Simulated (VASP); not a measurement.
# P8CO in VASP: single point with PBE+D3(BJ)

Aim: the single point of P8CO with PBE+D3(BJ).

Everything below comes from runs of VASP 6.6.1. Logs are shortened: lines on timing, memory, paths and dates and some standing lists are left out, and cuts for length are marked.

## (1) The cell of the first run

The cell holds a slab with vacuum, 10 atoms: a = 3.323 Å, b = 4.167 Å, c = 27.414 Å, α = 90.00°, β = 90.00°, γ = 90.00°.

## (2) Single point, PBE+D3(BJ)

INCAR

```
PREC     = Accurate       # precision mode
ENCUT    = 520            # plane-wave cutoff, eV
EDIFF    = 1E-7           # SCF threshold, eV
ISMEAR   = 0              # smearing method
SIGMA    = 0.1            # smearing width, eV
LREAL    = F              # projectors in reciprocal space
LASPH    = T              # aspherical terms in the spheres
NELM     = 60             # most SCF steps
ALGO     = Normal         # electronic algorithm
ISIF     = 2              # what is computed and relaxed
LWAVE    = F              # write WAVECAR
LCHARG   = F              # write CHGCAR
LDIPOL   = T            
IDIPOL   = 3            
DIPOL    = 0.5 0.5 0.494
GGA      = PE             # functional
IVDW     = 12             # dispersion correction
NBANDS   = 36             # bands
```

KPOINTS

```
regular mesh
0
Gamma
  9 7 1
```

POSCAR

```
P8CO
1.0
    3.3225242949      0.0000000000      0.0000000000
    0.0000000000      4.1668621241      0.0000000000
    0.0000000000      0.0000000000     27.4141153213
P C O
8 1 1
Direct
    0.5000000000      0.9280971978      0.3100592487
    0.0000000000      0.5719028022      0.3100592487
    0.5000000000      0.0719028022      0.3891555431
    0.0000000000      0.4280971978      0.3891555431
    0.0000000000      0.9362898549      0.4961468728
    0.5000000000      0.5803941109      0.4948982630
    0.0000000000      0.0821775138      0.5750044405
    0.5000000000      0.4373610441      0.5737136109
    0.0000000000      0.2455670985      0.6866291767
    0.0000000000      0.0433494037      0.7144601579
```

Potentials or basis: VASP PAW PBE potentials, release 64 (P, C, O).

The run is started by

```bash
> cat potpaw_PBE.64/P/POTCAR potpaw_PBE.64/C/POTCAR potpaw_PBE.64/O/POTCAR > POTCAR
> mpirun -np 1 vasp_std > vasp.out
```

OUTCAR:

```text
PREC = Accurate
   ENCUT = 520
   EDIFF = 1E-7
   ISMEAR = 0
   LREAL = F
   LASPH = T
   NELM = 60
   ISIF = 2
   GGA = PE
   IVDW = 12
 IVDW          = 12

 ion  position               nearest neighbor table
   1  0.500  0.928  0.310-   2 2.23   2 2.23   3 2.25
   2  0.000  0.572  0.310-   1 2.23   1 2.23   4 2.25
   3  0.500  0.072  0.389-   4 2.23   4 2.23   1 2.25
   4  0.000  0.428  0.389-   3 2.23   3 2.23   2 2.25
   5  0.000  0.936  0.496-   6 2.23   6 2.23   7 2.25
   6  0.500  0.580  0.495-   5 2.23   5 2.23   8 2.24
   7  0.000  0.082  0.575-   8 2.23   8 2.23   5 2.25
   8  0.500  0.437  0.574-   7 2.23   7 2.23   6 2.24
   9  0.000  0.246  0.687-  10 1.14
  10  0.000  0.043  0.714-   9 1.14

  LATTYP: Found a simple orthorhombic cell.
 ALAT       =     3.3225242949
 B/A-ratio  =     1.2541254041
 C/A-ratio  =     8.2509901774

  Lattice vectors:

 A1 = (   3.3225242949,   0.0000000000,   0.0000000000)
 A2 = (   0.0000000000,   4.1668621241,   0.0000000000)
 A3 = (   0.0000000000,   0.0000000000,  27.4141153213)

Analysis of symmetry for initial positions (statically):
=====================================================================
 Subroutine PRICEL returns:
 Original cell was already a primitive cell.

 Routine SETGRP: Setting up the symmetry group for a
 simple orthorhombic supercell.

 Subroutine GETGRP returns: Found  2 space group operations
 (whereof  2 operations were pure point group operations)
 out of a pool of  8 trial point group operations.

The static configuration has the point symmetry C_1h.

Analysis of symmetry for dynamics (positions and initial velocities):
=====================================================================
 Subroutine PRICEL returns:
 Original cell was already a primitive cell.

 Routine SETGRP: Setting up the symmetry group for a
 simple orthorhombic supercell.

 Subroutine GETGRP returns: Found  2 space group operations
 (whereof  2 operations were pure point group operations)
 out of a pool of  8 trial point group operations.

The dynamic configuration has the point symmetry C_1h.

 Subroutine INISYM returns: Found  2 space group operations
 (whereof  2 operations are pure point group operations),
 and found     1 'primitive' translations

[... 117 lines left out ...]
   NUPDOWN=      -1.0000    fix difference up-down
   EMIN   =  10.00;   EMAX   =-10.00  energy-range for DOS
   EFERMI =   0.00;   METHOD = LEGACY
   ISMEAR =     0;   SIGMA  =   0.10  broadening in eV -4-tet -1-fermi 0-gaus
   EFERMI_NEDOS =   21; number of points for ismear=-14 and -15
   IALGO  =     38    algorithm
   IMIX   =      4    mixing-type and parameters
     AMIX     =   0.40;   BMIX     =  1.00
     AMIX_MAG =   1.60;   BMIX_MAG =  1.00
  volume/ion in A,a.u.               =      37.95       256.12
  Fermi-wavevector in a.u.,A,eV,Ry     =   0.833005  1.574151  9.441048  0.693897
  Thomas-Fermi vector in A             =   1.946156
   LORBIT       =      0    0 simple, 1 ext, 2 COOP (PROOUT), +10 PAW based schemes
   GGA     = PE    functional components
   LHFCALC =     F    Hartree Fock is set to
   AEXX    =    0.0000 exact exchange contribution
   IVDW    =    12    specifies the selected vdW correction
   LEPSILON=     F    determine dielectric tensor
   LRPA    =     F    only Hartree local field effects (RPA)
 non-spin polarized calculation
 Gauss-broadening in eV      SIGMA  =   0.10
  energy-cutoff  :      520.00
  volume of cell :      379.53
 maximum number of plane-waves:     10280
 NGX is ok and might be reduce to    28
   NGX = 13   NGY = 15   NGZ =101

 dipolmoment           0.000000      0.000000      0.019949 electrons x Angstroem

 number of electron      49.9999999 magnetization

 dipolmoment           0.000000      0.000000     -0.000714 electrons x Angstroem

 Free energy of the ion-electron system (eV)
  ---------------------------------------------------
  ext. energy  EPLUGINS =         0.00000000
  ---------------------------------------------------
  free energy    TOTEN  =       -57.49811074 eV

  energy without entropy =      -57.49636910  energy(sigma->0) =      -57.49723992

 E-fermi :   0.4586     XC(G=0):  -4.9572

 val. band max:        0.3911543134   @ k =   0.0000   0.0000   0.0000
 cond. band min:       0.5558153515   @ k =   0.0000   0.0000   0.0000
 fundamental gap:      0.1646610381
 Fermi energy:         0.4585852137

 k-point     1 :       0.0000    0.0000    0.0000
  band No.  band energies     occupation
      1     -24.6155      2.00000
      2     -15.4863      2.00000
      3     -15.2902      2.00000
      4     -12.8573      2.00000
      5     -12.4028      2.00000
      6      -9.3109      2.00000
[... 769 lines left out ...]
     35       5.0479      0.00000
     36       5.3151      0.00000

------------------------ aborting loop because EDIFF is reached ----------------------------------------

 vacuum level on the upper side and lower side of the slab       (xc-potential included)        -0.049        -0.019

 Edisp (eV)   -2.82303

 E8    (eV) :    -1.0848

  FORCE on cell =-STRESS in cart. coord.  units (eV):
  Direction    XX          YY          ZZ          XY          YZ          ZX
  --------------------------------------------------------------------------------------
  -------------------------------------------------------------------------------------
  Total       0.47729     1.10138    -0.12257     0.00000    -0.47089     0.00000
  in kB       2.01486     4.64939    -0.51740     0.00000    -1.98782     0.00000
  external pressure =        2.05 kB  Pullay stress =        0.00 kB

 VOLUME and BASIS-vectors are now :
 -----------------------------------------------------------------------------
  energy-cutoff  :      520.00
  volume of cell :      379.53
      direct lattice vectors                 reciprocal lattice vectors
     3.322524295  0.000000000  0.000000000     0.300975978  0.000000000  0.000000000
     0.000000000  4.166862124  0.000000000     0.000000000  0.239988742  0.000000000
     0.000000000  0.000000000 27.414115321     0.000000000  0.000000000  0.036477559

 POSITION                                       TOTAL-FORCE (eV/Angst)
 -----------------------------------------------------------------------------------
      1.66126      3.86725      8.50000         0.000000     -0.129654      0.126543
      0.00000      2.38304      8.50000         0.000000      0.115691      0.046618
      1.66126      0.29961     10.66835         0.000000      0.054553     -0.063868
      0.00000      1.78382     10.66835         0.000000     -0.044534     -0.118423
      0.00000      3.90139     13.60143         0.000000     -0.036778      0.048009
      1.66126      2.41842     13.56720         0.000000      0.039670      0.045668
      0.00000      0.34242     15.76324         0.000000      0.038084     -0.048644
      1.66126      1.82242     15.72785         0.000000     -0.037471     -0.040141
      0.00000      1.02324     18.82333         0.000000      0.689073     -0.621284
      0.00000      0.18063     19.58629         0.000000     -0.688635      0.625523
 -----------------------------------------------------------------------------------
    total drift:                               -0.000000     -0.000443     -0.000125

  FREE ENERGIE OF THE ION-ELECTRON SYSTEM (eV)
  ---------------------------------------------------
  free  energy   TOTEN  =       -60.3211434237 eV

  energy  without entropy=      -60.3194017833  energy(sigma->0) =      -60.32027260

 vacuum level on the upper side and lower side of the slab         4.775         4.787
```

stdout:

```text
POSCAR found type information on POSCAR P C O
 POSCAR found :  3 types and      10 ions
 scaLAPACK will be used
 LDA part: xc-table for (Slater+PW92), standard interpolation
 POSCAR, INCAR and KPOINTS ok, starting setup
 FFT: planning ... GRIDC
 FFT: planning ... GRID_SOFT
 FFT: planning ... GRID
 WAVECAR not read
 entering main loop
```

Run time: 6 min. Hardware: 1 thread of Intel Xeon Platinum 8488C (Sapphire Rapids), shared host; peak memory 0.59 GiB.

What came out:

- Free energy: -60.3211 eV
- Largest force: 0.930 eV/Å
- Band gap on the k mesh: 0.16 eV
- Dispersion energy per atom: -0.282 eV

Forces in eV/Å, atoms in the order of the input:
```
P    0.000 -0.130  0.127
P    0.000  0.116  0.047
P    0.000  0.055 -0.064
P    0.000 -0.045 -0.118
P    0.000 -0.037  0.048
P    0.000  0.040  0.046
P    0.000  0.038 -0.049
P    0.000 -0.037 -0.040
C    0.000  0.689 -0.621
O    0.000 -0.689  0.626
```

Caveat: semilocal functionals underestimate gaps, and a narrow one can read as zero.
